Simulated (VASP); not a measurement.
# LaAg (Pm-3m) in VASP: a series of runs, part 2 of 2

VASP 6.6.1. Earlier steps stand in the parts before.

## Step 4: Electric field gradients, PBEsol (25.52 Å³/atom)

This run uses another cell than the first one, of 25.52 Å³/atom.

The input, INCAR:

```
SYSTEM = LaAg
  PREC = Accurate
  ENCUT = 520
  EDIFF = 1E-8
  ISMEAR = -1
  SIGMA = 0.08
  LREAL = .False.
  LASPH = .True.
  NELM = 100
  ALGO = Normal
  ISIF = 2
  LWAVE = .False.
  LCHARG = .False.
  GGA = PS
  LEFG = .True.
  NBANDS = 18
```

The input, KPOINTS:

```
regular mesh
0
Gamma
  9 9 9
  0 0 0
```

The input, POSCAR:

```
LaAg
1.0
    3.7091829598      0.0000000000      0.0000000000
    0.0000000000      3.7091829598      0.0000000000
    0.0000000000      0.0000000000      3.7091829598
La Ag
1 1
Direct
    0.5000000000      0.5000000000      0.5000000000
    0.0000000000      0.0000000000      0.0000000000
```

Potentials or basis: VASP PAW PBE potentials, release 64 (La, Ag).

Command:

```
$ cat potpaw_PBE.64/La/POTCAR potpaw_PBE.64/Ag/POTCAR > POTCAR
$ mpirun -np 1 vasp_std > vasp.out
```

OUTCAR:

```text
SYSTEM = LaAg
   PREC = Accurate
   ENCUT = 520
   EDIFF = 1E-8
   ISMEAR = -1
   LREAL = .False.
   LASPH = .True.
   NELM = 100
   ISIF = 2
   GGA = PS

 ion  position               nearest neighbor table
   1  0.500  0.500  0.500-   2 3.21   2 3.21   2 3.21   2 3.21   2 3.21   2 3.21   2 3.21   2 3.21

   2  0.000  0.000  0.000-   1 3.21   1 3.21   1 3.21   1 3.21   1 3.21   1 3.21   1 3.21   1 3.21

  LATTYP: Found a simple cubic cell.
 ALAT       =     3.7091829598

  Lattice vectors:

 A1 = (   3.7091829598,   0.0000000000,   0.0000000000)
 A2 = (   0.0000000000,   3.7091829598,   0.0000000000)
 A3 = (   0.0000000000,   0.0000000000,   3.7091829598)

Analysis of symmetry for initial positions (statically):
=====================================================================
 Subroutine PRICEL returns:
 Original cell was already a primitive cell.

 Routine SETGRP: Setting up the symmetry group for a
 simple cubic supercell.

 Subroutine GETGRP returns: Found 48 space group operations
[... 693 lines left out ...]
     3.709182960  0.000000000  0.000000000     0.269601152  0.000000000  0.000000000
     0.000000000  3.709182960  0.000000000     0.000000000  0.269601152  0.000000000
     0.000000000  0.000000000  3.709182960     0.000000000  0.000000000  0.269601152

 POSITION                                       TOTAL-FORCE (eV/Angst)
 -----------------------------------------------------------------------------------
      1.85459      1.85459      1.85459         0.000000      0.000000      0.000000
      0.00000      0.00000      0.00000         0.000000      0.000000      0.000000
 -----------------------------------------------------------------------------------
    total drift:                               -0.000000      0.000000      0.000000

  FREE ENERGIE OF THE ION-ELECTRON SYSTEM (eV)
  ---------------------------------------------------
  free  energy   TOTEN  =        -9.1174763640 eV

  energy  without entropy=       -9.0789230508  energy(sigma->0) =       -9.09819971

 Electric field gradients (V/A^2)
---------------------------------------------------------------------
 ion       V_xx      V_yy      V_zz      V_xy      V_xz      V_yz
---------------------------------------------------------------------
   1      -0.000    -0.000     0.000     0.000     0.000     0.000
   2       0.000    -0.000     0.000     0.000     0.000     0.000
---------------------------------------------------------------------

 Electric field gradients after diagonalization (V/A^2)
 (convention: |V_zz| > |V_xx| > |V_yy|)
----------------------------------------------------------------------
 ion       V_xx      V_yy      V_zz     asymmetry (V_yy - V_xx)/ V_zz
----------------------------------------------------------------------
   1      -0.000    -0.000     0.000       0.046
   2       0.000    -0.000     0.000      -1.148
----------------------------------------------------------------------

           NMR quadrupolar parameters

 Cq : quadrupolar parameter    Cq=e*Q*V_zz/h
 eta: asymmetry parameters     (V_yy - V_xx)/ V_zz
 Q  : nuclear electric quadrupole moment in mb (millibarn)
----------------------------------------------------------------------
 ion       Cq(MHz)       eta       Q (mb)
----------------------------------------------------------------------
   1       0.000       0.046       1.000
   2       0.000      -1.148       1.000
----------------------------------------------------------------------
```

Run time: 26 s. Hardware: 1 thread of Intel Xeon Platinum 8375C at 2.90GHz (Ice Lake), shared host; peak memory 0.19 GiB.

Results:

| Property | Result |
| --- | --- |
| Free energy | -9.1175 eV |
| Pressure | 2.2 GPa |
| Band gap on the k mesh | zero (bands 11 and 12 overlap by 2.31 eV) |
| Largest electric field gradient by atom | zero within the noise of the run |

Caveat: the PAW data sets were made with another functional, which shifts forces and pressure a little; spin-orbit coupling is left out, which moves the levels of the heavy elements.

## Step 5: Electric field gradients, PBEsol (26.05 Å³/atom)

This run uses another cell than the first one, of 26.05 Å³/atom.

The input, INCAR:

```
PREC = Accurate
ENCUT = 520
EDIFF = 1E-8
ISMEAR = -1
SIGMA = 0.08
LREAL = False
LASPH = True
NELM = 80
ALGO = Normal
ISIF = 2
LWAVE = False
LCHARG = False
GGA = PS
LEFG = True
NBANDS = 18
```

The input, KPOINTS:

```
Automatic mesh
0
Gamma
  9 9 9
```

The input, POSCAR:

```
LaAg
1.0
    3.7347643403      0.0000000000      0.0000000000
    0.0000000000      3.7347643403      0.0000000000
    0.0000000000      0.0000000000      3.7347643403
La Ag
1 1
Direct
    0.5000000000      0.5000000000      0.5000000000
    0.0000000000      0.0000000000      0.0000000000
```

Potentials or basis: VASP PAW PBE potentials, release 64 (La, Ag).

Command:

```
$ cat potpaw_PBE.64/La/POTCAR potpaw_PBE.64/Ag/POTCAR > POTCAR
$ mpirun -np 1 vasp_std > vasp.out
```

OUTCAR:

```text
PREC = Accurate
   ENCUT = 520
   EDIFF = 1E-8
   ISMEAR = -1
   LREAL = False
   LASPH = True
   NELM = 80
   ISIF = 2
   GGA = PS

 ion  position               nearest neighbor table
   1  0.500  0.500  0.500-   2 3.23   2 3.23   2 3.23   2 3.23   2 3.23   2 3.23   2 3.23   2 3.23

   2  0.000  0.000  0.000-   1 3.23   1 3.23   1 3.23   1 3.23   1 3.23   1 3.23   1 3.23   1 3.23

  LATTYP: Found a simple cubic cell.
 ALAT       =     3.7347643403

  Lattice vectors:

[... 718 lines left out ...]
  ---------------------------------------------------
  free  energy   TOTEN  =        -9.1276297335 eV

  energy  without entropy=       -9.0893839413  energy(sigma->0) =       -9.10850684

 Electric field gradients (V/A^2)
---------------------------------------------------------------------
 ion       V_xx      V_yy      V_zz      V_xy      V_xz      V_yz
---------------------------------------------------------------------
   1       0.000    -0.000     0.000    -0.000    -0.000     0.000
   2       0.000     0.000     0.000    -0.000     0.000    -0.000
---------------------------------------------------------------------

 Electric field gradients after diagonalization (V/A^2)
 (convention: |V_zz| > |V_xx| > |V_yy|)
----------------------------------------------------------------------
 ion       V_xx      V_yy      V_zz     asymmetry (V_yy - V_xx)/ V_zz
----------------------------------------------------------------------
   1       0.000    -0.000     0.000      -0.647
   2       0.000     0.000     0.000      -0.093
----------------------------------------------------------------------

           NMR quadrupolar parameters

 Cq : quadrupolar parameter    Cq=e*Q*V_zz/h
 eta: asymmetry parameters     (V_yy - V_xx)/ V_zz
 Q  : nuclear electric quadrupole moment in mb (millibarn)
----------------------------------------------------------------------
 ion       Cq(MHz)       eta       Q (mb)
----------------------------------------------------------------------
   1       0.000      -0.647       1.000
   2       0.000      -0.093       1.000
----------------------------------------------------------------------
```

OSZICAR:

```text
N       E                     dE             d eps       ncg     rms          rms(c)
DAV:   1     0.161598384213E+03    0.16160E+03   -0.91555E+03  1380   0.177E+03
DAV:   2     0.111410860089E+02   -0.15046E+03   -0.14003E+03  1472   0.247E+02
DAV:   3    -0.880035066565E+01   -0.19941E+02   -0.18529E+02  1832   0.111E+02
DAV:   4    -0.101433647258E+02   -0.13430E+01   -0.13068E+01  2244   0.266E+01
DAV:   5    -0.101892805482E+02   -0.45916E-01   -0.45872E-01  1862   0.389E+00    0.721E+00
DAV:   6    -0.932130540490E+01    0.86798E+00   -0.11977E+01  2036   0.268E+01    0.457E+00
DAV:   7    -0.915234399199E+01    0.16896E+00   -0.11372E+00  2016   0.839E+00    0.140E+00
DAV:   8    -0.913301586346E+01    0.19328E-01   -0.16830E-01  2172   0.278E+00    0.566E-01
DAV:   9    -0.912779923552E+01    0.52166E-02   -0.20453E-02  1952   0.116E+00    0.139E-01
DAV:  10    -0.912760628806E+01    0.19295E-03   -0.17578E-03  2274   0.345E-01    0.238E-02
DAV:  11    -0.912761658889E+01   -0.10301E-04   -0.71059E-05  2034   0.523E-02    0.197E-02
DAV:  12    -0.912763050749E+01   -0.13919E-04   -0.81776E-05  2040   0.675E-02    0.134E-02
DAV:  13    -0.912762911937E+01    0.13881E-05   -0.15932E-05  2172   0.329E-02    0.427E-03
DAV:  14    -0.912762992858E+01   -0.80921E-06   -0.66751E-06  2128   0.168E-02    0.343E-03
DAV:  15    -0.912762973035E+01    0.19824E-06   -0.13845E-06  1808   0.851E-03    0.800E-04
DAV:  16    -0.912762973883E+01   -0.84797E-08   -0.13173E-07  2144   0.266E-03    0.523E-04
DAV:  17    -0.912762972740E+01    0.11431E-07   -0.74144E-08  2056   0.199E-03    0.125E-04
DAV:  18    -0.912762973346E+01   -0.60688E-08   -0.58957E-09   976   0.618E-04
   1 F= -.91276297E+01 E0= -.91085068E+01  d E =-.382458E-01
```

Run time: 29 s. Hardware: 1 thread of Intel Xeon Platinum 8375C at 2.90GHz (Ice Lake), shared host; peak memory 0.19 GiB.

Results:

| Quantity | Value |
| --- | --- |
| Free energy | -9.1276 eV |
| Pressure | 0.8 GPa |
| Band gap on the k mesh | zero (bands 11 and 12 overlap by 2.23 eV) |
| Largest electric field gradient by atom | zero within the noise of the run |

Levels at points of the mesh, in eV from the Fermi level:
```tsv
k point	band 7	band 8	band 9	band 10	band 11	band 12	band 13	band 14	band 15	band 16
(0.00, 0.00, 0.00)	-5.32	-4.71	-4.71	-4.71	0.20	0.20	1.78	1.78	1.78	1.80
```

Caveat: the PAW data sets were made with another functional, which shifts forces and pressure a little; spin-orbit coupling is left out, which moves the levels of the heavy elements.

## Step 6: Overview

```tsv
cell	gap on the mesh (eV)	pressure (GPa)
a = 3.683 Å, 2 atoms	none	3.7
a = 3.709 Å, 2 atoms	none	2.2
a = 3.735 Å, 2 atoms	none	0.8
```

Alike in all rows: task electric field gradients; level PBEsol; potentials or basis VASP PAW PBE potentials, release 64 (La, Ag); no spin polarisation; k mesh 9 × 9 × 9; cutoff (eV) 520; smearing fermi-dirac 0.08 eV.

Caveats: the PAW data sets were made with another functional, which shifts forces and pressure a little; spin-orbit coupling is left out, which moves the levels of the heavy elements; the cell stands under pressure (at least some runs).

Absolute energies hang on the potentials; compare differences alone.
